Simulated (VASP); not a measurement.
# LaS2 under strain, part 4 of 5

How does the pressure of LaS2 answer to a change of volume? The bands are shown for each cell. All runs use r2SCAN. Left out of this account: 1 further run (fields: a reference on another mesh). The start is a computed cell from the Materials Project.

VASP 6.6.1; r2SCAN; plane waves and PAW (La, S).

Still holding for the runs below: Spin-orbit coupling is off here; with elements this heavy it splits and shifts levels by tenths of an eV or more.

So far, pressure (GPa): step 2 (bands, cell as listed) 0.0577; step 3 (cell volume +4.0 %) -3.01; step 4 (cell volume +8.0 %) -5.46; step 5 (bands, sheared, principal strains -2.7, +0.8, +2.0 %) 0.0999.

## Step 6: Bands, volume times 0.96

The cell is compressed evenly, with fractional positions held.

File INCAR:

```
SYSTEM = LaS2
PREC = Accurate
ENCUT = 400
EDIFF = 1E-06
NELM = 100
ISMEAR = -1
SIGMA = 0.05
LREAL = .FALSE.
ALGO = Normal
METAGGA = R2SCAN
LASPH = .TRUE.
NBANDS = 39
LORBIT = 11
LWAVE = .FALSE.
LCHARG = .FALSE.
KPAR = 4
```

File POSCAR:

```
LaS2
1.0
    3.9916559854      0.0000000000      0.0000000000
    0.0000000000      3.9916559854      0.0000000000
    0.0000000000      0.0000000000      8.2052631656
La S
2 4
Direct
    0.0000000000      0.5000000000      0.7242330000
    0.5000000000      0.0000000000      0.2757670000
    0.0000000000      0.5000000000      0.3639720000
    0.5000000000      0.0000000000      0.6360280000
    0.0000000000      0.0000000000      0.0000000000
    0.5000000000      0.5000000000      0.0000000000
```

File KPOINTS:

```
Automatic mesh
0
Gamma
8 8 4
0 0 0
```

File KPOINTS_OPT:

```
Line mode
16
Line-mode
Reciprocal
  0.00000000   0.00000000   0.00000000 GAMMA
  0.00000000   0.50000000   0.00000000 X

  0.00000000   0.50000000   0.00000000 X
  0.50000000   0.50000000   0.00000000 M

  0.50000000   0.50000000   0.00000000 M
  0.00000000   0.00000000   0.00000000 GAMMA

  0.00000000   0.00000000   0.00000000 GAMMA
  0.00000000   0.00000000   0.50000000 Z

  0.00000000   0.00000000   0.50000000 Z
  0.00000000   0.50000000   0.50000000 R

  0.00000000   0.50000000   0.50000000 R
  0.50000000   0.50000000   0.50000000 A

  0.50000000   0.50000000   0.50000000 A
  0.00000000   0.00000000   0.50000000 Z

  0.00000000   0.50000000   0.00000000 X
  0.00000000   0.50000000   0.50000000 R

  0.50000000   0.50000000   0.00000000 M
  0.50000000   0.50000000   0.50000000 A
```

PAW data sets: La and S (PBE family, release 64).

Launch:

```sh
> mpirun -np 4 vasp_std
```

The log of the run:

```text
[... set-up lines as in an earlier step ...]
 entering main loop
       N       E                     dE             d eps       ncg     rms          rms(c)
DAV:   1     0.376383414144E+03    0.37638E+03   -0.14298E+04  3573   0.131E+03
DAV:   2    -0.221968076036E+02   -0.39858E+03   -0.34966E+03  3922   0.276E+02
DAV:   3    -0.106968610661E+03   -0.84772E+02   -0.77514E+02  4821   0.136E+02
DAV:   4    -0.115043611199E+03   -0.80750E+01   -0.79237E+01  6647   0.434E+01
DAV:   5    -0.115526585937E+03   -0.48297E+00   -0.48198E+00  6492   0.990E+00    0.111E+01
DAV:   6    -0.103629218351E+03    0.11897E+02   -0.32594E+00  5757   0.913E+00    0.787E+00
DAV:   7    -0.103765117433E+03   -0.13590E+00   -0.27582E+00  6212   0.646E+00    0.280E+00
DAV:   8    -0.103695735284E+03    0.69382E-01   -0.37851E-01  6012   0.334E+00    0.234E+00
DAV:   9    -0.103701937242E+03   -0.62020E-02   -0.66382E-02  6476   0.111E+00    0.553E-01
DAV:  10    -0.103701150161E+03    0.78708E-03   -0.55075E-03  6292   0.330E-01    0.235E-01
DAV:  11    -0.103701805359E+03   -0.65520E-03   -0.31468E-03  6356   0.238E-01    0.112E-01
DAV:  12    -0.103701987923E+03   -0.18256E-03   -0.12332E-03  6724   0.136E-01    0.685E-02
DAV:  13    -0.103702154285E+03   -0.16636E-03   -0.25673E-04  6341   0.127E-01    0.222E-02
DAV:  14    -0.103702179338E+03   -0.25053E-04   -0.77398E-05  6661   0.322E-02    0.585E-03
DAV:  15    -0.103702180298E+03   -0.96057E-06   -0.34825E-06  4876   0.149E-02
   1 F= -.10370218E+03 E0= -.10369776E+03  d E =-.884492E-02
 Start KPOINTS_OPT (optional k-point list driver)
k-point batch [1-45\144]
       N       E                     dE             ncg
DAV:   1     0.155356042856E+05   -0.24599E+05     3558
DAV:   2    -0.273316925779E+04   -0.18269E+05     3953
DAV:   3    -0.637204735588E+04   -0.36389E+04     4629
DAV:   4    -0.670476241631E+04   -0.33272E+03     6648
DAV:   5    -0.672308522256E+04   -0.18323E+02     6532
DAV:   6    -0.672521856903E+04   -0.21333E+01     6693
DAV:   7    -0.672531958993E+04   -0.10102E+00     6548
DAV:   8    -0.672532780821E+04   -0.82183E-02     6628
DAV:   9    -0.672532827545E+04   -0.46724E-03     6404
DAV:  10    -0.672532832254E+04   -0.47086E-04     5540
DAV:  11    -0.672532832541E+04   -0.28777E-05     4052
DAV:  12    -0.672532832577E+04   -0.35866E-06     3476
[...]
k-point batch [136-144\144]
       N       E                     dE             ncg
DAV:   1     0.393061045015E+05   -0.96058E+04      709
DAV:   2     0.357350111966E+05   -0.35711E+04      824
DAV:   3     0.350426928911E+05   -0.69232E+03      937
DAV:   4     0.349753757773E+05   -0.67317E+02     1324
DAV:   5     0.349716114595E+05   -0.37643E+01     1348
DAV:   6     0.349713230378E+05   -0.28842E+00     1324
DAV:   7     0.349713052913E+05   -0.17747E-01     1348
DAV:   8     0.349713039265E+05   -0.13647E-02     1316
DAV:   9     0.349713038411E+05   -0.85398E-04     1332
DAV:  10     0.349713038344E+05   -0.67787E-05     1172
DAV:  11     0.349713038340E+05   -0.37354E-06      908
```

It took 3.8 min on 4 MPI ranks of Intel Xeon 6975P-C (Granite Rapids), shared host; peak memory 1.4 GiB.

OUTCAR, selected parts (step 6):

```text
   ENCUT  =  400.0 eV  29.40 Ry    5.42 a.u.   6.51  6.51 13.38*2*pi/ulx,y,z

   NELECT =      46.0000    total number of electrons

 E-fermi :   7.5452

 k-point     1 :       0.0000    0.0000    0.0000
  band No.  band energies     occupation
    ...
     18       5.1527      2.00000
     19       5.1527      2.00000
     20       6.0347      2.00000
     21       6.0347      2.00000
     22       6.9257      1.99999
     23       7.9423      0.00071
     24       8.4433      0.00000
     25       8.4433      0.00000
     26       9.7320      0.00000
     27      10.2147      0.00000
    ...

  Total        3.1899153      3.1899153      2.9212317      0.0000000     -0.0000000      0.0000000
  in kB       39.0922813     39.0922813     35.7995743      0.0000000     -0.0000000      0.0000000
  external PRESSURE =      37.9947123 kB  Pullay stress =       0.0000000 kB

 POSITION                                       TOTAL-FORCE (eV/Angst)
 -----------------------------------------------------------------------------------
      0.00000      1.99583      5.94252        -0.000000      0.000000      0.033927
      1.99583      0.00000      2.26274         0.000000      0.000000     -0.033927
      0.00000      1.99583      2.98649        -0.000000      0.000000      0.068860
      1.99583      0.00000      5.21878        -0.000000      0.000000     -0.068860
      0.00000      0.00000      0.00000        -0.000000      0.000000     -0.000000
      1.99583      1.99583      0.00000        -0.000000     -0.000000     -0.000000
 -----------------------------------------------------------------------------------
    total drift:                               -0.000000      0.000000     -0.000000

  FREE ENERGIE OF THE ION-ELECTRON SYSTEM (eV)
  ---------------------------------------------------
  free  energy   TOTEN  =      -103.7021802985 eV

  energy  without entropy=     -103.6933353822  energy(sigma->0) =     -103.69775784

[... 5 parts as in an earlier step ...]

[... 11 further parts left out ...]
```

This step gave:

```yaml
irreducible_k_points: 45
symmetry_operations: 16
free_energy_toten: -103.7022 eV
energy_at_zero_smearing: -103.6978 eV
fermi_energy: 7.545 eV
pressure: 3.799 GPa
```

The electronic bands at the labelled points (eV, zero at the Fermi level; # counts the bands kept):

```csv
point,#7,#8,#9,#10,#11,#12,#13,#14
Γ,-2.39,-1.51,-1.51,-0.62,0.40,0.90,0.90,2.19
0.47 of the way,-2.65,-2.32,-2.11,-0.89,-0.38,-0.17,1.61,2.32
X,-2.57,-2.57,-2.32,-2.32,-1.91,-1.91,2.86,2.86
0.47 of the way,-2.56,-2.56,-1.90,-1.90,0.21,0.21,2.71,2.71
M,-2.66,-2.66,-1.70,-1.70,1.89,1.89,2.76,2.76
0.53 of the way,-2.72,-2.62,-1.97,-1.74,-1.22,1.33,2.31,2.75
Γ,-2.39,-1.51,-1.51,-0.62,0.40,0.90,0.90,2.19
0.53 of the way,-2.44,-1.47,-1.47,-1.16,0.64,0.91,0.91,1.84
Z,-2.47,-1.73,-1.45,-1.45,0.92,0.92,1.03,1.39
0.53 of the way,-2.76,-2.37,-2.15,-1.64,-0.61,-0.29,2.01,2.25
R,-2.46,-2.46,-2.41,-2.41,-1.40,-1.40,2.89,2.89
0.53 of the way,-2.28,-2.28,-1.93,-1.93,0.56,0.56,2.78,2.78
A,-2.17,-2.17,-1.70,-1.70,1.89,1.89,2.88,2.88
0.47 of the way,-2.83,-2.19,-1.92,-1.79,-1.31,1.40,2.70,2.84
Z,-2.47,-1.73,-1.45,-1.45,0.92,0.92,1.03,1.39
jump to X,-2.57,-2.57,-2.32,-2.32,-1.91,-1.91,2.86,2.86
0.47 of the way,-2.49,-2.49,-2.39,-2.39,-1.64,-1.64,2.88,2.88
R,-2.46,-2.46,-2.41,-2.41,-1.40,-1.40,2.89,2.89
jump to M,-2.66,-2.66,-1.70,-1.70,1.89,1.89,2.76,2.76
0.47 of the way,-2.44,-2.44,-1.70,-1.70,1.89,1.89,2.81,2.81
A,-2.17,-2.17,-1.70,-1.70,1.89,1.89,2.88,2.88
```

Of the projections kept (La, S), the largest for each band there; the rest of the weight can lie on other orbitals:

```csv
point,#7,#8,#9,#10,#11,#12,#13,#14
Γ,S 0.81,S 0.83,S 0.83,S 0.93,La 0.96,S 0.88,S 0.88,La 0.86
X,S 0.87,S 0.87,S 0.91,S 0.91,S 0.85,S 0.85,La 0.97,La 0.97
M,S 0.81,S 0.81,S 0.82,S 0.82,S 0.84,S 0.84,La 0.97,La 0.97
Γ,S 0.81,S 0.83,S 0.83,S 0.93,La 0.96,S 0.88,S 0.88,La 0.86
Z,S 0.80,S 0.90,S 0.83,S 0.83,S 0.88,S 0.88,La 0.95,La 0.80
R,S 0.83,S 0.83,S 0.87,S 0.87,S 0.88,S 0.88,La 1.00,La 1.00
```

Force by atom:

```csv
atom,x (eV/Å),y (eV/Å),z (eV/Å),size
La1,0.0000,0.0000,0.0339,0.0339
La2,0.0000,0.0000,-0.0339,0.0339
S3,0.0000,0.0000,0.0689,0.0689
S4,0.0000,0.0000,-0.0689,0.0689
S5,0.0000,0.0000,0.0000,0.0000
S6,0.0000,0.0000,0.0000,0.0000
```

 The pressure is 3.80 GPa.

For the pressure, step 2 gave 0.0577 GPa; this run, with cell volume -4.0 %, gives 3.80 GPa.

## Step 7: Bands, volume times 0.92

The cell is scaled evenly once more. A prediction first. A parabola through the 4 pressures of evenly scaled cells so far, P = 0.06 -84.8 t +170 t² GPa with t = ln(V/V₁) and V₁ the volume at scale 1, gives 8.31 GPa at t = -0.0834.

INCAR is that of step 6.

POSCAR, as its differences from that of step 6:

```diff
@@ -2,5 +2,5 @@
 1.0
-    3.9916559854      0.0000000000      0.0000000000
-    0.0000000000      3.9916559854      0.0000000000
-    0.0000000000      0.0000000000      8.2052631656
+    3.9354279888      0.0000000000      0.0000000000
+    0.0000000000      3.9354279888      0.0000000000
+    0.0000000000      0.0000000000      8.0896806829
 La S
```

KPOINTS is that of step 6.

KPOINTS_OPT is that of step 6.

Launch:

```sh
> mpirun -np 4 vasp_std
```

The log of the run:

```text
[... set-up lines as in an earlier step ...]
 entering main loop
       N       E                     dE             d eps       ncg     rms          rms(c)
DAV:   1     0.378756440041E+03    0.37876E+03   -0.14286E+04  3566   0.132E+03
DAV:   2    -0.234788422222E+02   -0.40224E+03   -0.35126E+03  3982   0.280E+02
DAV:   3    -0.107282761073E+03   -0.83804E+02   -0.76639E+02  4811   0.136E+02
DAV:   4    -0.114895865455E+03   -0.76131E+01   -0.74950E+01  6609   0.428E+01
DAV:   5    -0.115362863934E+03   -0.46700E+00   -0.46568E+00  6508   0.999E+00    0.118E+01
DAV:   6    -0.103421934299E+03    0.11941E+02   -0.33240E+00  5742   0.912E+00    0.844E+00
DAV:   7    -0.103544103910E+03   -0.12217E+00   -0.25393E+00  6156   0.639E+00    0.294E+00
DAV:   8    -0.103492066989E+03    0.52037E-01   -0.29303E-01  6156   0.309E+00    0.244E+00
DAV:   9    -0.103495814012E+03   -0.37470E-02   -0.67192E-02  6572   0.109E+00    0.621E-01
DAV:  10    -0.103495347656E+03    0.46636E-03   -0.44939E-03  6181   0.336E-01    0.259E-01
DAV:  11    -0.103496039534E+03   -0.69188E-03   -0.36038E-03  6380   0.262E-01    0.126E-01
DAV:  12    -0.103496109906E+03   -0.70372E-04   -0.59612E-04  6684   0.100E-01    0.643E-02
DAV:  13    -0.103497979301E+03   -0.18694E-02   -0.16945E-02  5709   0.695E-01    0.114E-01
DAV:  14    -0.103496004585E+03    0.19747E-02   -0.15284E-02  6214   0.756E-01    0.436E-02
DAV:  15    -0.103496111003E+03   -0.10642E-03   -0.94864E-04  6908   0.115E-01    0.253E-02
DAV:  16    -0.103496115016E+03   -0.40126E-05   -0.45014E-05  6060   0.298E-02    0.227E-02
DAV:  17    -0.103496111159E+03    0.38572E-05   -0.96631E-06  5876   0.114E-02    0.239E-02
DAV:  18    -0.103496106821E+03    0.43375E-05   -0.14564E-06  4082   0.661E-03    0.268E-02
DAV:  19    -0.103496102709E+03    0.41116E-05   -0.14060E-06  3422   0.699E-03    0.293E-02
DAV:  20    -0.103496106734E+03   -0.40241E-05   -0.46426E-07  2605   0.734E-03    0.265E-02
DAV:  21    -0.103496117297E+03   -0.10563E-04   -0.90024E-06  4990   0.155E-02    0.195E-02
DAV:  22    -0.103496112852E+03    0.44446E-05   -0.15959E-06  3925   0.984E-03    0.229E-02
DAV:  23    -0.103496123236E+03   -0.10384E-04   -0.85389E-06  4742   0.140E-02    0.167E-02
DAV:  24    -0.103496127286E+03   -0.40499E-05   -0.34612E-06  3865   0.766E-03    0.158E-02
DAV:  25    -0.103496126991E+03    0.29551E-06   -0.24918E-07  2238   0.429E-03
   1 F= -.10349613E+03 E0= -.10349171E+03  d E =-.882520E-02
 Start KPOINTS_OPT (optional k-point list driver)
k-point batch [1-45\144]
       N       E                     dE             ncg
DAV:   1     0.166464408215E+05   -0.23540E+05     3565
DAV:   2    -0.163591948081E+04   -0.18282E+05     3961
DAV:   3    -0.538214454155E+04   -0.37462E+04     4757
DAV:   4    -0.571826268730E+04   -0.33612E+03     6603
DAV:   5    -0.573602187003E+04   -0.17759E+02     6484
DAV:   6    -0.573785257836E+04   -0.18307E+01     6669
DAV:   7    -0.573795373561E+04   -0.10116E+00     6444
DAV:   8    -0.573796287901E+04   -0.91434E-02     6652
DAV:   9    -0.573796337209E+04   -0.49307E-03     6324
DAV:  10    -0.573796342796E+04   -0.55873E-04     5692
DAV:  11    -0.573796343143E+04   -0.34673E-05     4092
DAV:  12    -0.573796343178E+04   -0.35686E-06     3492
[...]
k-point batch [136-144\144]
       N       E                     dE             ncg
DAV:   1     0.396704949404E+05   -0.99251E+04      718
DAV:   2     0.361468734144E+05   -0.35236E+04      795
DAV:   3     0.354348021277E+05   -0.71207E+03      981
DAV:   4     0.353651450833E+05   -0.69657E+02     1324
DAV:   5     0.353616814502E+05   -0.34636E+01     1332
DAV:   6     0.353613028804E+05   -0.37857E+00     1308
DAV:   7     0.353612824955E+05   -0.20385E-01     1324
DAV:   8     0.353612808034E+05   -0.16921E-02     1316
DAV:   9     0.353612807200E+05   -0.83375E-04     1308
DAV:  10     0.353612807095E+05   -0.10515E-04     1180
DAV:  11     0.353612807091E+05   -0.41092E-06      892
```

It took 5.5 min on 4 MPI ranks; peak memory 1.4 GiB.

OUTCAR, selected parts (step 7):

```text
   ENCUT  =  400.0 eV  29.40 Ry    5.42 a.u.   6.42  6.42 13.19*2*pi/ulx,y,z

   NELECT =      46.0000    total number of electrons

 E-fermi :   8.0909

 k-point     1 :       0.0000    0.0000    0.0000
  band No.  band energies     occupation
    ...
     18       5.6006      2.00000
     19       5.6006      2.00000
     20       6.5111      2.00000
     21       6.5111      2.00000
     22       7.4640      1.99999
     23       8.3406      0.01347
     24       9.0428      0.00000
     25       9.0428      0.00000
     26      10.2638      0.00000
     27      10.7037      0.00000
    ...

  Total        6.7051535      6.7051535      6.2015460      0.0000000     -0.0000000      0.0000000
  in kB       85.7440483     85.7440483     79.3040260      0.0000000     -0.0000000      0.0000000
  external PRESSURE =      83.5973742 kB  Pullay stress =       0.0000000 kB

 POSITION                                       TOTAL-FORCE (eV/Angst)
 -----------------------------------------------------------------------------------
      0.00000      1.96771      5.85881         0.000000     -0.000000      0.037166
      1.96771      0.00000      2.23087         0.000000      0.000000     -0.037166
      0.00000      1.96771      2.94442        -0.000000     -0.000000      0.078618
      1.96771      0.00000      5.14526        -0.000000     -0.000000     -0.078618
      0.00000      0.00000      0.00000         0.000000     -0.000000     -0.000000
      1.96771      1.96771      0.00000         0.000000      0.000000     -0.000000
 -----------------------------------------------------------------------------------
    total drift:                               -0.000000      0.000000      0.000000

  FREE ENERGIE OF THE ION-ELECTRON SYSTEM (eV)
  ---------------------------------------------------
  free  energy   TOTEN  =      -103.4961269906 eV

  energy  without entropy=     -103.4873017907  energy(sigma->0) =     -103.49171439

[... 5 parts as in an earlier step ...]

[... 11 further parts left out ...]
```

Numbers from this step:

```
SCF cycles              : 25
free energy (TOTEN)     : -103.4961 eV
energy at zero smearing : -103.4917 eV
Fermi energy            : 8.091 eV
pressure                : 8.360 GPa
```

Electronic bands along the path, in eV, zero at the Fermi level; # counts the bands kept:

```csv
point,#7,#8,#9,#10,#11,#12,#13,#14
Γ,-2.49,-1.58,-1.58,-0.63,0.25,0.95,0.95,2.17
0.47 of the way,-2.75,-2.46,-2.22,-0.93,-0.42,-0.16,1.54,2.30
X,-2.73,-2.73,-2.41,-2.41,-1.99,-1.99,2.93,2.93
0.47 of the way,-2.69,-2.69,-1.99,-1.99,0.23,0.23,2.73,2.73
M,-2.83,-2.83,-1.71,-1.71,2.01,2.01,2.82,2.82
0.53 of the way,-2.86,-2.74,-2.04,-1.81,-1.27,1.41,2.31,2.79
Γ,-2.49,-1.58,-1.58,-0.63,0.25,0.95,0.95,2.17
0.53 of the way,-2.55,-1.54,-1.54,-1.20,0.51,0.96,0.96,1.80
Z,-2.59,-1.81,-1.51,-1.51,0.93,0.97,0.97,1.30
0.53 of the way,-2.91,-2.51,-2.27,-1.73,-0.67,-0.30,1.96,2.24
R,-2.57,-2.57,-2.55,-2.55,-1.47,-1.47,2.97,2.97
0.47 of the way,-2.46,-2.46,-2.02,-2.02,0.24,0.24,2.79,2.79
A,-2.27,-2.27,-1.72,-1.72,2.01,2.01,2.96,2.96
0.53 of the way,-2.92,-2.42,-2.33,-1.74,-1.65,1.37,2.50,2.68
Z,-2.59,-1.81,-1.51,-1.51,0.93,0.97,0.97,1.30
jump to X,-2.73,-2.73,-2.41,-2.41,-1.99,-1.99,2.93,2.93
0.53 of the way,-2.63,-2.63,-2.49,-2.49,-1.67,-1.67,2.96,2.96
R,-2.57,-2.57,-2.55,-2.55,-1.47,-1.47,2.97,2.97
jump to M,-2.83,-2.83,-1.71,-1.71,2.01,2.01,2.82,2.82
0.47 of the way,-2.58,-2.58,-1.71,-1.71,2.01,2.01,2.88,2.88
A,-2.27,-2.27,-1.72,-1.72,2.01,2.01,2.96,2.96
```

Of the projections kept (La, S), the largest for each band there; the rest of the weight can lie on other orbitals:

```csv
point,#7,#8,#9,#10,#11,#12,#13,#14
Γ,S 0.80,S 0.82,S 0.82,S 0.92,La 0.95,S 0.87,S 0.87,La 0.85
X,S 0.86,S 0.86,S 0.91,S 0.91,S 0.85,S 0.85,La 0.96,La 0.96
M,S 0.80,S 0.80,S 0.81,S 0.81,S 0.83,S 0.83,La 0.96,La 0.96
Γ,S 0.80,S 0.82,S 0.82,S 0.92,La 0.95,S 0.87,S 0.87,La 0.85
Z,S 0.78,S 0.90,S 0.82,S 0.82,La 0.94,S 0.88,S 0.88,La 0.79
R,S 0.81,S 0.81,S 0.86,S 0.86,S 0.88,S 0.88,La 0.99,La 0.99
```

Force by atom:

```csv
atom,x (eV/Å),y (eV/Å),z (eV/Å),size
La1,0.0000,0.0000,0.0372,0.0372
La2,0.0000,0.0000,-0.0372,0.0372
S3,0.0000,0.0000,0.0786,0.0786
S4,0.0000,0.0000,-0.0786,0.0786
S5,0.0000,0.0000,0.0000,0.0000
S6,0.0000,0.0000,0.0000,0.0000
```

 The pressure is 8.36 GPa. The parabola predicted 8.31 GPa, -0.05 GPa off.

(Continued in part 5 of 5.)

[Lines on the potential files, build, host, timing and source positions are cut from VASP's logs without a mark.]

[Logs are printed without paths, hosts, clocks, repeated set-up lines and the standing remarks that a program may print on its own settings, such as how far it seeks lower states.]

[Hosts, paths, dates, database ids (printed as entryN), source tags and the programs' standing remarks are cut or masked in the printed files.]

[A measured line is paired with the nearest computed mode of its activity, which favours agreement.]

[In band tables of VASP the shares of atoms and orbitals are scaled to a sum of 1 inside the atoms' spheres.]
